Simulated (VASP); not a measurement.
# InSn3Sb4 (P-43m) in VASP: a series of runs, part 2 of 2

VASP 6.6.1. Earlier steps stand in the parts before.

### 3 Relaxation of cell and atoms, PBE

This run uses another cell than the first one, of 39.96 Å³/atom.

File INCAR:

```
SYSTEM = InSn3Sb4
  PREC = Accurate
  ENCUT = 600
  EDIFF = 1E-6
  ISMEAR = 0
  SIGMA = 0.1
  LREAL = .FALSE.
  LASPH = .TRUE.
  NELM = 100
  ALGO = Normal
  ISIF = 3
  LWAVE = .FALSE.
  LCHARG = .FALSE.
  GGA = PE
  IBRION = 2
  NSW = 80
  EDIFFG = -0.015
```

File KPOINTS:

```
regular mesh
0
G
  6 6 6
  0 0 0
```

File POSCAR:

```
InSn3Sb4
1.0
    6.8378837574      0.0000000000      0.0000000000
    0.0000000000     -6.8378837574      0.0000000000
    0.0000000000      0.0000000000     -6.8378837574
Sn In Sb
3 1 4
Direct
    0.0000000000      0.5000000000      0.5000000000
    0.5000000000      0.0000000000      0.5000000000
    0.0000000000      0.0000000000      0.0000000000
    0.5000000000      0.5000000000      0.0000000000
    0.2500000000      0.2500000000      0.2500000000
    0.7500000000      0.7500000000      0.2500000000
    0.7500000000      0.2500000000      0.7500000000
    0.2500000000      0.7500000000      0.7500000000
```

Potentials or basis: VASP PAW PBE potentials, release 64 (Sn_d, In_d, Sb).

Started as:

```bash
cat potpaw_PBE.64/Sn_d/POTCAR potpaw_PBE.64/In_d/POTCAR potpaw_PBE.64/Sb/POTCAR > POTCAR
mpirun -np 1 vasp_std > vasp.out
```

OUTCAR:

```text
SYSTEM = InSn3Sb4
   PREC = Accurate
   ENCUT = 600
   EDIFF = 1E-6
   ISMEAR = 0
   LREAL = .FALSE.
   LASPH = .TRUE.
   NELM = 100
   ISIF = 3
   GGA = PE
   IBRION = 2
   NSW = 80
   EDIFFG = -0.015

 ion  position               nearest neighbor table
   1  0.000  0.500  0.500-   5 2.96   6 2.96   7 2.96   8 2.96
   2  0.500  0.000  0.500-   5 2.96   6 2.96   7 2.96   8 2.96
   3  0.000  0.000  0.000-   5 2.96   6 2.96   7 2.96   8 2.96
   4  0.500  0.500  0.000-   5 2.96   6 2.96   7 2.96   8 2.96
   5  0.250  0.250  0.250-   1 2.96   2 2.96   3 2.96   4 2.96
   6  0.750  0.750  0.250-   1 2.96   2 2.96   3 2.96   4 2.96
   7  0.750  0.250  0.750-   1 2.96   2 2.96   3 2.96   4 2.96
   8  0.250  0.750  0.750-   1 2.96   2 2.96   3 2.96   4 2.96

  LATTYP: Found a simple cubic cell.
 ALAT       =     6.8378837574

[... 198 lines left out ...]
  -------------------------------------------------------------------------------------
  Total        0.3173418      0.3173418      0.3173418      0.0000000      0.0000000      0.0000000
  in kB        1.5902769      1.5902769      1.5902769      0.0000000      0.0000000      0.0000000
  external PRESSURE =       1.5902769 kB  Pullay stress =       0.0000000 kB
[... 155 lines left out ...]
--------------------------------------- Ionic step        5  -------------------------------------------

 number of electron      74.9999969 magnetization

 Free energy of the ion-electron system (eV)
  ---------------------------------------------------
  ext. energy  EPLUGINS =         0.00000000
  ---------------------------------------------------
  free energy    TOTEN  =       -29.76690254 eV

  energy without entropy =      -29.73950841  energy(sigma->0) =      -29.75320548

 E-fermi :   4.5904     XC(G=0):  -8.0890

 val. band max:        4.5767684473   @ k =   0.5000   0.0000   0.0000
 cond. band min:       4.5934837440   @ k =   0.3333   0.0000   0.0000
 fundamental gap:      0.0167152967
 Fermi energy:         4.5904267920

 k-point     1 :       0.0000    0.0000    0.0000
  band No.  band energies     occupation
      1     -17.3628      2.00000
      2     -17.3628      2.00000
      3     -17.3628      2.00000
      4     -17.3532      2.00000
      5     -17.3532      2.00000
      6     -17.3532      2.00000
[... 984 lines left out ...]
  FREE ENERGIE OF THE ION-ELECTRON SYSTEM (eV)
  ---------------------------------------------------
  free  energy   TOTEN  =       -29.7669025403 eV

  energy  without entropy=      -29.7395084148  energy(sigma->0) =      -29.75320548

 reached required accuracy - stopping structural energy minimisation
```

OSZICAR:

```text
N       E                     dE             d eps       ncg     rms          rms(c)
DAV:   1     0.741850127903E+03    0.74185E+03   -0.34764E+04  1800   0.190E+03
DAV:   2     0.782031082825E+02   -0.66365E+03   -0.65213E+03  1840   0.495E+02
[... 37 lines left out ...]
DAV:   1    -0.297671942626E+02   -0.69523E-03   -0.30620E-02  1860   0.125E+00    0.124E-01
DAV:   2    -0.297669820788E+02    0.21218E-03   -0.20786E-03  2195   0.339E-01    0.499E-02
DAV:   3    -0.297668990901E+02    0.82989E-04   -0.24974E-04  2298   0.141E-01    0.163E-02
DAV:   4    -0.297668992518E+02   -0.16167E-06   -0.16665E-05  1995   0.232E-02    0.745E-03
DAV:   5    -0.297669013299E+02   -0.20781E-05   -0.21828E-06  1451   0.769E-03    0.281E-03
DAV:   6    -0.297669025570E+02   -0.12271E-05   -0.37511E-07  1080   0.519E-03    0.774E-04
DAV:   7    -0.297669025403E+02    0.16679E-07   -0.14916E-07  1030   0.288E-03
   5 F= -.29766903E+02 E0= -.29753205E+02  d E =-.780732E-03
```

CONTCAR:

```text
InSn3Sb4
   1.00000000000000
     6.8495013144862851    0.0000000000000000    0.0000000000000000
     0.0000000000000000   -6.8495013144862851   -0.0000000000000000
     0.0000000000000000   -0.0000000000000000   -6.8495013144862851
  Sn              In              Sb
     3     1     4
Direct
     0.0000000000000000    0.5000000000000000    0.5000000000000000
     0.5000000000000000    0.0000000000000000    0.5000000000000000
     0.0000000000000000    0.0000000000000000    0.0000000000000000
     0.5000000000000000    0.5000000000000000    0.0000000000000000
     0.2508339645527758    0.2508339645527758    0.2491660354472242
     0.7491660354472242    0.7491660354472242    0.2491660354472242
     0.7491660354472242    0.2508339645527758    0.7508339645527758
     0.2508339645527758    0.7491660354472242    0.7508339645527758

  0.00000000E+00  0.00000000E+00  0.00000000E+00
  0.00000000E+00  0.00000000E+00  0.00000000E+00
  0.00000000E+00  0.00000000E+00  0.00000000E+00
  0.00000000E+00  0.00000000E+00  0.00000000E+00
  0.00000000E+00  0.00000000E+00  0.00000000E+00
  0.00000000E+00  0.00000000E+00  0.00000000E+00
  0.00000000E+00  0.00000000E+00  0.00000000E+00
  0.00000000E+00  0.00000000E+00  0.00000000E+00
```

Wall time 8.6 min (1 thread of Intel Xeon 6975P-C (Granite Rapids), shared host); peak memory 0.68 GiB.

What came out:

| Quantity | Value |
| --- | --- |
| Free energy | -29.7669 eV |
| Relaxed volume | 40.17 Å³/atom |
| Relaxed cell | a = 6.850 Å, b = 6.850 Å, c = 6.850 Å, α = 90.00°, β = 90.00°, γ = 90.00° |
| Space group after relaxing (to 0.1 Å) | P-43m (No. 215) |
| Energy gained by relaxing | 0.3 meV/atom |
| Ionic steps | 5 |
| Pressure after relaxing | 0.0 GPa |
| Band gap on the k mesh | zero (an odd number of electrons rules out a gap without spin polarisation) |

The path:
| step | energy change (eV) | largest force (eV/Å) | pressure (GPa) | volume (Å³) |
| --- | --- | --- | --- | --- |
| 1 | 0.0000 | 0.0588 | 0.16 | 319.72 |
| 2 | -0.0013 | 0.0414 | -0.02 | 321.56 |
| 3 | -0.0013 | 0.0396 | -0.04 | 321.76 |
| 4 | -0.0017 | 0.0295 | -0.03 | 321.61 |
| 5 | -0.0021 | 0.0121 | -0.02 | 321.35 |

Final structure:
```
CELL_PARAMETERS angstrom
6.84950 0.00000 0.00000
0.00000 -6.84950 0.00000
0.00000 0.00000 -6.84950
ATOMIC_POSITIONS crystal
Sn 0.00000 0.50000 0.50000
Sn 0.50000 0.00000 0.50000
Sn 0.00000 0.00000 0.00000
In 0.50000 0.50000 0.00000
Sb 0.25083 0.25083 0.24917
Sb 0.74917 0.74917 0.24917
Sb 0.74917 0.25083 0.75083
Sb 0.25083 0.74917 0.75083
```

Levels at points of the mesh, in eV from the Fermi level:
| k point | band 34 | band 35 | band 36 | band 37 | band 38 | band 39 | band 40 | band 41 |
| --- | --- | --- | --- | --- | --- | --- | --- | --- |
| (0.00, 0.00, 0.00) | -2.95 | -1.25 | -1.25 | -1.25 | -0.21 | -0.21 | 0.14 | 0.14 |
| (0.50, 0.00, 0.00) | -2.53 | -2.25 | -2.25 | -0.01 | 0.14 | 0.48 | 0.83 | 1.25 |
| (0.50, 0.50, 0.00) | -2.27 | -1.98 | -1.98 | -0.09 | -0.09 | 0.16 | 0.40 | 2.45 |
| (0.50, 0.50, 0.50) | -1.92 | -1.92 | -1.92 | -1.47 | -1.47 | -1.47 | -0.87 | 2.03 |

Caveat: spin-orbit coupling is left out, which moves the levels of the heavy elements.
